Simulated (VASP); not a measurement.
# BaF2 (Frankdicksonite): lattice, stiffness and zone-centre modes, part 2 of 2

What lattice, stiffness and vibrations does BaF2 (Frankdicksonite) have at one level of theory? The starting structure is a measured crystal structure from the Crystallography Open Database. All runs use LDA.

VASP 6.6.1.

So far. Step 3 (Elastic constants): The elastic tensor has C11 = 106.1, C12 = 54.8, C44 = 29.6 GPa; its Hill averages are a bulk modulus of 71.9 and a shear modulus of 28.0 GPa. Step 4 (Modes of the relaxed cell): The zone-centre modes at 18.821 Å³ an atom are T2g 260.4, T1u 205.6 cm⁻¹.

### 5. Modes at 0.97 of that volume

Level of this step: LDA; plane waves and PAW (Ba_sv, F) (VASP).

Shape and positions were first relaxed at this volume, in a run that isn't shown.

Contents of INCAR:

```
SYSTEM = BaF2
PREC = Accurate
ENCUT = 560
EDIFF = 1E-08
NELM = 100
ISMEAR = 0
SIGMA = 0.03
LREAL = .FALSE.
ALGO = Normal
GGA = CA
NBANDS = 18
LORBIT = 11
LWAVE = .FALSE.
LCHARG = .FALSE.
KPAR = 4
IBRION = 8
LEPSILON = .TRUE.
LPEAD = .TRUE.
ISIF = 2
```

Contents of POSCAR:

```
BaF2
1.0
    0.0000000000      3.0141989816      3.0141989816
    3.0141989816      0.0000000000      3.0141989816
    3.0141989816      3.0141989816      0.0000000000
Ba F
1 2
Direct
    0.0000000000      0.0000000000      0.0000000000
    0.7500000000      0.7500000000      0.7500000000
    0.2500000000      0.2500000000      0.2500000000
```

Contents of KPOINTS:

```
Automatic mesh
0
Gamma
12 12 12
0 0 0
```

Potentials, in the order of the species: Ba_sv and F (LDA family, release 64).

Command:

```bash
$ mpirun -np 4 vasp_std
```

What it wrote:

```text
[... set-up lines as in an earlier step ...]
 entering main loop
       N       E                     dE             d eps       ncg     rms          rms(c)
DAV:   1     0.152247666505E+03    0.15225E+03   -0.13917E+04  2592   0.134E+03
DAV:   2    -0.130223674532E+02   -0.16527E+03   -0.16165E+03  3230   0.281E+02
DAV:   3    -0.201701880231E+02   -0.71478E+01   -0.71255E+01  3158   0.606E+01
DAV:   4    -0.203158139518E+02   -0.14563E+00   -0.14553E+00  3370   0.812E+00
[...]
DAV:  13    -0.186131559588E+02    0.16781E-05   -0.84686E-06  2926   0.219E-02    0.838E-04
DAV:  14    -0.186131559737E+02   -0.14862E-07   -0.20131E-07  3210   0.381E-03    0.115E-03
DAV:  15    -0.186131559727E+02    0.10111E-08   -0.16518E-08  2550   0.874E-04
   1 F= -.18613156E+02 E0= -.18613156E+02  d E =-.101745E-11
 Linear response reoptimize wavefunctions to high precision
DAV:   1    -0.186131559726E+02    0.50477E-10   -0.10546E-09  2174   0.240E-04
DAV:   2    -0.186131559727E+02   -0.27285E-10   -0.12662E-10  1418   0.645E-05
 Linear response to external field (no local field effect), progress :
[...]
RMM:  11    -0.194296389405E+00    0.31870E-08    0.53197E-08 13596   0.391E-05    0.416E-06
 first order change of Fermi-energy  -0.56493E-01
 force on displaced ion       1 direction 1 :  -5.409   0.000   0.000
 Born effective charge ion    1 direction 1 :   2.622   0.000   0.000
 Linear response progress:
  Degree of freedom:   2/  2
       N       E                     dE             d eps       ncg     rms          rms(c)
RMM:   1    -0.529422812759E+00   -0.52942E+00    0.58081E-01 19484   0.461E+00
RMM:   2    -0.526238736072E+00    0.31841E-02   -0.73242E-03 15766   0.589E-01    0.893E-02
RMM:   3    -0.527477443123E+00   -0.12387E-02   -0.11761E-03 19116   0.166E-01    0.486E-02
RMM:   4    -0.529085711831E+00   -0.16083E-02   -0.42953E-04 16802   0.118E-01    0.921E-03
[...]
RMM:  12    -0.529055601053E+00   -0.10922E-07   -0.70556E-08 24856   0.519E-05    0.183E-06
RMM:  13    -0.529055561071E+00    0.39982E-07   -0.32310E-09 24802   0.413E-05    0.966E-07
RMM:  14    -0.529055562312E+00   -0.12412E-08   -0.59758E-09 21232   0.376E-05    0.227E-07
 first order change of Fermi-energy   0.64661E+00
 force on displaced ion       2 direction 1 :  -4.000   0.000   0.000
 Born effective charge ion    2 direction 1 :  -1.311   0.000   0.000
 Born effective charges drift removed
 Linear response finished
```

The job ended after 9.4 min (4 MPI ranks of AMD EPYC 7R43, shared host; peak memory 3.7 GiB; 38 min of CPU time).

From OUTCAR (step 5):

```text
  Total        0.7988481      0.7988481      0.7988481     -0.0000000      0.0000000     -0.0000000
  in kB       23.3684034     23.3684034     23.3684034     -0.0000000      0.0000000     -0.0000000
  external PRESSURE =      23.3684034 kB  Pullay stress =       0.0000000 kB

 POSITION                                       TOTAL-FORCE (eV/Angst)
 -----------------------------------------------------------------------------------
      0.00000      0.00000      0.00000        -0.000000     -0.000000     -0.000000
      4.52130      4.52130      4.52130        -0.000000      0.000000     -0.000000
      1.50710      1.50710      1.50710         0.000000      0.000000      0.000000
 -----------------------------------------------------------------------------------
    total drift:                                0.000000      0.000000      0.000000

 MACROSCOPIC STATIC DIELECTRIC TENSOR (including local field effects in DFT)
 ------------------------------------------------------
           2.473244    -0.000000     0.000000
           0.000000     2.473244    -0.000000
          -0.000000    -0.000000     2.473244
 ------------------------------------------------------

 MACROSCOPIC STATIC DIELECTRIC TENSOR IONIC CONTRIBUTION
 ------------------------------------------------------
           4.198803     0.000000    -0.000000
           0.000000     4.198803    -0.000000
          -0.000000    -0.000000     4.198803
 ------------------------------------------------------

[... 1 part as in an earlier step ...]

[... 1 further part left out ...]
```

The zone-centre modes at 18.257 Å³ an atom are T2g 275.3, T1u 222.3 cm⁻¹.

### 6. Modes at 1.03 of that volume

Shape and positions were first relaxed at this volume, in a run that isn't shown.

INCAR is that of step 5.

Contents of POSCAR:

```
BaF2
1.0
    0.0000000000      3.0751083007      3.0751083007
    3.0751083007      0.0000000000      3.0751083007
    3.0751083007      3.0751083007      0.0000000000
Ba F
1 2
Direct
    0.0000000000      0.0000000000      0.0000000000
    0.7500000000      0.7500000000      0.7500000000
    0.2500000000      0.2500000000      0.2500000000
```

KPOINTS is that of step 5.

Command:

```bash
$ mpirun -np 4 vasp_std
```

What it wrote:

```text
[... set-up lines as in an earlier step ...]
 entering main loop
       N       E                     dE             d eps       ncg     rms          rms(c)
DAV:   1     0.153158889417E+03    0.15316E+03   -0.13801E+04  2600   0.133E+03
DAV:   2    -0.130542704222E+02   -0.16621E+03   -0.16012E+03  3320   0.276E+02
DAV:   3    -0.202079447460E+02   -0.71537E+01   -0.71336E+01  3216   0.602E+01
DAV:   4    -0.203389193484E+02   -0.13097E+00   -0.13090E+00  3464   0.729E+00
[...]
DAV:  13    -0.186189250139E+02    0.17482E-05   -0.75070E-06  3344   0.177E-02    0.254E-03
DAV:  14    -0.186189249857E+02    0.28234E-07   -0.42172E-07  3008   0.512E-03    0.669E-04
DAV:  15    -0.186189249821E+02    0.35620E-08   -0.25152E-08  2574   0.126E-03
   1 F= -.18618925E+02 E0= -.18618925E+02  d E =-.636218E-21
 Linear response reoptimize wavefunctions to high precision
DAV:   1    -0.186189249821E+02    0.35470E-10   -0.13038E-09  2088   0.280E-04
DAV:   2    -0.186189249821E+02   -0.18190E-10   -0.13666E-10  1426   0.729E-05
 Linear response to external field (no local field effect), progress :
[...]
RMM:  13    -0.195814676374E+00    0.21327E-08   -0.18675E-08 12370   0.242E-05    0.219E-07
 first order change of Fermi-energy   0.30040E-02
 force on displaced ion       1 direction 1 :  -3.958   0.000   0.000
 Born effective charge ion    1 direction 1 :   2.583   0.000   0.000
 Linear response progress:
  Degree of freedom:   2/  2
       N       E                     dE             d eps       ncg     rms          rms(c)
RMM:   1    -0.529530435789E+00   -0.52953E+00    0.58332E-01 19529   0.455E+00
RMM:   2    -0.526607185422E+00    0.29233E-02   -0.71447E-03 15615   0.578E-01    0.837E-02
RMM:   3    -0.527797267267E+00   -0.11901E-02   -0.10152E-03 18898   0.159E-01    0.460E-02
RMM:   4    -0.529349894854E+00   -0.15526E-02   -0.41198E-04 16845   0.115E-01    0.905E-03
[...]
RMM:  10    -0.529312812583E+00   -0.26112E-06   -0.38050E-07 25844   0.208E-04    0.159E-05
RMM:  11    -0.529312778961E+00    0.33623E-07   -0.70386E-08 25923   0.903E-05    0.958E-06
RMM:  12    -0.529312784446E+00   -0.54858E-08   -0.28132E-08 24639   0.581E-05    0.228E-06
 first order change of Fermi-energy   0.34390E-03
 force on displaced ion       2 direction 1 :  -3.095  -0.000  -0.000
 Born effective charge ion    2 direction 1 :  -1.291   0.000   0.000
 Born effective charges drift removed
 Linear response finished
```

The job ended after 10 min (4 MPI ranks; peak memory 3.9 GiB).

From OUTCAR (step 6):

```text
  Total       -0.7119866     -0.7119866     -0.7119866      0.0000000      0.0000000     -0.0000000
  in kB      -19.6142257    -19.6142257    -19.6142257      0.0000000      0.0000000     -0.0000000
  external PRESSURE =     -19.6142257 kB  Pullay stress =       0.0000000 kB

 POSITION                                       TOTAL-FORCE (eV/Angst)
 -----------------------------------------------------------------------------------
      0.00000      0.00000      0.00000         0.000000      0.000000     -0.000000
      4.61266      4.61266      4.61266         0.000000     -0.000000      0.000000
      1.53755      1.53755      1.53755        -0.000000     -0.000000     -0.000000
 -----------------------------------------------------------------------------------
    total drift:                                0.000000      0.000000      0.000000

 MACROSCOPIC STATIC DIELECTRIC TENSOR (including local field effects in DFT)
 ------------------------------------------------------
           2.412900    -0.000000    -0.000000
           0.000000     2.412900    -0.000000
           0.000000    -0.000000     2.412900
 ------------------------------------------------------

 MACROSCOPIC STATIC DIELECTRIC TENSOR IONIC CONTRIBUTION
 ------------------------------------------------------
           5.261053    -0.000000     0.000000
          -0.000000     5.261053     0.000000
           0.000000     0.000000     5.261053
 ------------------------------------------------------

[... 1 part as in an earlier step ...]

[... 1 further part left out ...]
```

The zone-centre modes at 19.386 Å³ an atom are T2g 246.1, T1u 189.3 cm⁻¹.

### 7. All runs side by side

| run | volume (Å³/atom) | T2g | T1u | core minutes |
| --- | --- | --- | --- | --- |
| relaxation | 18.821 | - | - | 0.507 |
| elastic constants | 18.821 | - | - | 45.0 |
| modes of the relaxed cell | 18.821 | 260.4 | 205.6 | 40.1 |
| modes at 0.97 of that volume | 18.257 | 275.3 | 222.3 | 37.7 |
| modes at 1.03 of that volume | 19.386 | 246.1 | 189.3 | 40.3 |

Modes are in cm⁻¹, degenerate ones as one, matched by symmetry and order. A number in brackets counts the listed modes of one symmetry from the lowest. The symmetry labels come from an automatic analysis and can be wrong where levels nearly coincide. Core minutes are wall time times ranks of the run shown, on a shared host.

### 8. Summary of results

```yaml
relaxed_volume: 18.82 Å³/atom
bulk_modulus_from_two_volumes: 71.4 GPa
hill_shear_modulus: 28.0 GPa
mode_t2g: 260.4 cm⁻¹
mode_t1u: 205.6 cm⁻¹
grueneisen_parameter_of_t2g: 1.86
grueneisen_parameter_of_t1u: 2.68
```

**Reading.** At the LDA level BaF2 (Frankdicksonite) relaxes to 18.82 Å³ an atom. The bulk modulus is 71.4 GPa from the pressures at two volumes and 71.9 GPa as the Hill average of the elastic tensor, so the two routes agree. The mode Grüneisen parameters, from the cells at 0.97 and 1.03 of the volume, run from 1.86 (T2g) to 2.68 (T1u). The dielectric constants and Born charges in the logs aren't compared here; at a small gap they can be far off, and in a run without a gap they mean nothing. The frequencies are harmonic, and the splitting of polar modes by their long-range field is left out. All values are for a static lattice. Further runs on this material are not shown.

[Lines on the potential files, build, host, timing and source positions are cut from VASP's logs without a mark.]

[Logs are printed without paths, hosts, clocks, repeated set-up lines and the standing remarks that a program may print on its own settings, such as how far it seeks lower states.]

[Hosts, paths, dates, database ids (printed as entryN), source tags and the programs' standing remarks are cut or masked in the printed files.]
